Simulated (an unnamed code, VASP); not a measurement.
# Cross-check of GaAs between VASP and the unnamed code, part 2 of 2

Wanted: the spread between two codes on one cell, functional and k mesh.  The cell comes out of the VASP series on this material, whose earlier steps may have relaxed, scaled or displaced it; both programs get it as it stands.

VASP 6.6.1 and the unnamed code.

So far. Step 4 (Side by side): The walks stopped with -0.01 GPa left in the unnamed code and -0.01 GPa in VASP; each walk ends within a tolerance, so the volume difference is uncertain by about these residues over the bulk modulus, most in soft cells.

**5. The unnamed code: relaxation of cell and atoms, HSE06**

Level of this step: the unnamed code beside VASP: Kohn-Sham DFT, plane waves, HSE06 (unnamed code).

The relaxed volume is the usual yardstick between codes: its relative difference is about their pressure difference at one cell divided by the bulk modulus. The cell compared in this pair holds 45.18 Å³, against 47.46 Å³ for the pair before.

File input.yaml:

```yaml
crystal:
  lattice:
    - [0.0, 2.82685, 2.82685]
    - [2.82685, 0.0, 2.82685]
    - [2.82685, 2.82685, 0.0]
  atoms:
    - { symbol: As, position: [0.75, 0.75, 0.75] }
    - { symbol: Ga, position: [0.0, 0.0, 0.0] }
hamiltonian:
  xc: { exchange: pbe, correlation: pbe, exx: { coeff: 0.25, omega: 0.2 } }
  pseudopotentials: { kind: paw }
kpoints:
  mp_grid: { grid: [6, 6, 6] }
scf:
  occupations: { method: gaussian, width: 0.03 }
relax:
  f_tol: 0.01
  max_steps: 60
  cell: { stress_tol: 0.05 }
output:
  forces: true
  stress: true
```

Command:

```console
> dft run input.yaml --threads 4 --pin off --max-ram 9216MiB --backend cpu --events-out ev --progress --plain --runs-dir out
```

Numbers of over 12 decimals in the logs are rounded to 6 here.

What it wrote:

```text
[...]
Crystal: 2 atoms, lattice volume = 45.179 Å³
Basis set: ecut = 420 eV, 893 PW (Γ), exchange–correlation on 54×54×54 points (8 copies of the dense FFT grid, shifted against one another)
Bands: 18, of which v1, the nominal top of the filled ones, is band 14 counted from 1 (13 counted from 0)
Symmetry: 24 space group operations
[...]
k-points: 16 of 216 (time reversal used)
[...]
guard bands above this table: 2 of the run's 18 bands. The solve was not asked for them (output.publish_guard_bands: true or output.eigenvalues: true publishes all)
--- Relaxed structure (3 steps of the walk, 3 accepted, 1 SCFs on fresh bases) ---
[...]
cell:  # Å, volume = 45.8576 Å³
    - [0, 2.840929, 2.840929]
    - [2.840929, 0, 2.840929]
    - [2.840929, 2.840929, 0]
  atoms:
    - { symbol: As, position: [0.75, 0.75, 0.75] }
    - { symbol: Ga, position: [0, 0, 0] }
[key lines of the parts left out:]
Free energy (F): -8641.589433 eV
Fermi energy:    8.227253 eV
P = ⅓ Tr σ = 0.0021 GPa (0.021 kbar)
```

Run time: 47 s. Hardware: 4 threads of Arm Neoverse V1, shared host; peak memory 1.5 GiB; 2.9 min of CPU time.

**6. VASP: relaxation of cell and atoms, HSE06**

The same cell, functional, mesh and smearing now go to VASP, with its own data sets and cutoff.

File INCAR:

```
SYSTEM = GaAs
PREC = Accurate
ENCUT = 450
EDIFF = 1E-07
NELM = 100
ISMEAR = 0
SIGMA = 0.03
LREAL = .FALSE.
ALGO = Normal
LHFCALC = .TRUE.
AEXX = 0.25
GGA = PE
HFSCREEN = 0.2
LASPH = .TRUE.
NBANDS = 15
PRECFOCK = Fast
LORBIT = 11
LWAVE = .FALSE.
LCHARG = .FALSE.
KPAR = 4
IBRION = 2
NSW = 50
ISIF = 3
EDIFFG = -0.002
```

File POSCAR:

```
GaAs
1.0
    0.0000000000      2.8268500000      2.8268500000
    2.8268500000      0.0000000000      2.8268500000
    2.8268500000      2.8268500000      0.0000000000
As Ga
1 1
Direct
    0.7500000000      0.7500000000      0.7500000000
    0.0000000000      0.0000000000      0.0000000000
```

File KPOINTS:

```
Automatic mesh
0
Gamma
6 6 6
0 0 0
```

Potentials, in the order of the species: As and Ga_d (PBE family, release 64).

Command:

```console
> mpirun -np 4 vasp_std
```

What it wrote:

```text
[banner, memory and clock lines left out]
running    4 mpi-ranks, on    1 nodes
[...]
LDA part: xc-table for (Slater+PW92), standard interpolation
 found WAVECAR, reading the header
 POSCAR, INCAR and KPOINTS ok, starting setup
[...]
reading WAVECAR
 the WAVECAR file was read successfully
 initial charge from wavefunction
 entering main loop
       N       E                     dE             d eps       ncg     rms          rms(c)
DAV:   1    -0.988477542888E+01   -0.98848E+01   -0.84020E-01   741   0.185E+01    0.213E+00
DAV:   2    -0.987820975593E+01    0.65657E-02   -0.61541E-02   632   0.403E+00    0.150E+00
DAV:   3    -0.987516765801E+01    0.30421E-02   -0.78310E-03   641   0.151E+00    0.897E-01
DAV:   4    -0.987454992499E+01    0.61773E-03   -0.12463E-03   635   0.378E-01    0.516E-01
[...]
DAV:   8    -0.987436297935E+01    0.38328E-05   -0.19568E-06   550   0.111E-02    0.534E-02
DAV:   9    -0.987436213237E+01    0.84698E-06   -0.80915E-07   550   0.575E-03    0.293E-02
DAV:  10    -0.987436205655E+01    0.75817E-07   -0.30622E-07   571   0.342E-03
   1 F= -.98743621E+01 E0= -.98743621E+01  d E =-.987436E+01
[... from here on, the cycles between the ionic steps are left out ...]
   2 F= -.98752470E+01 E0= -.98752470E+01  d E =-.884933E-03
   3 F= -.98757126E+01 E0= -.98757126E+01  d E =-.135058E-02
   4 F= -.98757116E+01 E0= -.98757116E+01  d E =-.134956E-02
   5 F= -.98757110E+01 E0= -.98757110E+01  d E =0.620264E-06
   6 F= -.98757128E+01 E0= -.98757128E+01  d E =-.113899E-05
[...]
reached required accuracy - stopping structural energy minimisation
```

From OUTCAR (step 6):

```text
  Total       -0.0029295     -0.0029295     -0.0029295      0.0000000      0.0000000      0.0000000
  in kB       -0.1027269     -0.1027269     -0.1027269      0.0000000      0.0000000      0.0000000
  external PRESSURE =      -0.1027269 kB  Pullay stress =       0.0000000 kB

 POSITION                                       TOTAL-FORCE (eV/Angst)
 -----------------------------------------------------------------------------------
      4.25619      4.25619      4.25619        -0.000000     -0.000000     -0.000000
      5.67492      5.67492      5.67492         0.000000      0.000000      0.000000
 -----------------------------------------------------------------------------------
    total drift:                               -0.000011     -0.000001     -0.000006

  FREE ENERGIE OF THE ION-ELECTRON SYSTEM (eV)
  ---------------------------------------------------
  free  energy   TOTEN  =        -9.8757127542 eV

  energy  without entropy=       -9.8757127542  energy(sigma->0) =       -9.87571275

[... 1 part as in an earlier step ...]

[... 3 further parts left out ...]
[key lines of the parts left out:]
E-fermi :   3.5400
```

**7. Side by side**

What differs besides the data sets and the points named for the pairs above, as far as they apply: exact exchange at q = 0 is treated differently, which shows on coarse meshes; VASP keeps PBE cores, the unnamed code makes them for the functional; VASP takes a coarser grid for exact exchange (PRECFOCK = Fast). Total energies have different zeros and are not compared.

Compared:

| quantity | unnamed code | VASP | difference |
| --- | --- | --- | --- |
| volume (Å³) | 45.86 | 45.69 | +0.37 % |
| edge a after relaxation, in the typed setting (Å) | 4.018 | 4.013 | +0.12 % |

The walks stopped with 0.00 GPa left in the unnamed code and -0.01 GPa in VASP; each walk ends within a tolerance, so the volume difference is uncertain by about these residues over the bulk modulus, most in soft cells.

**8. What came out**

```json
{"difference in volume (relaxation of cell and atoms, PBE)": "-0.17 %", "difference in volume (relaxation of cell and atoms, HSE06)": "0.37 %"}
```

The difference in volume is 0.37 % (relaxation of cell and atoms, HSE06), within the 1.2 % picked in this series as the mark of a large difference, as far as the stopping tolerances let one tell. Differences of this kind measure data sets and numerical settings, not the functional's error against experiment.

[Lines on the potential files, build, host, timing and source positions are cut from VASP's logs without a mark.]

[Logs are printed without paths, hosts, clocks, repeated set-up lines and the standing remarks that a program may print on its own settings, such as how far it seeks lower states.]

[Hosts, paths, dates, database ids (printed as entryN), source tags and the programs' standing remarks are cut or masked in the printed files.]
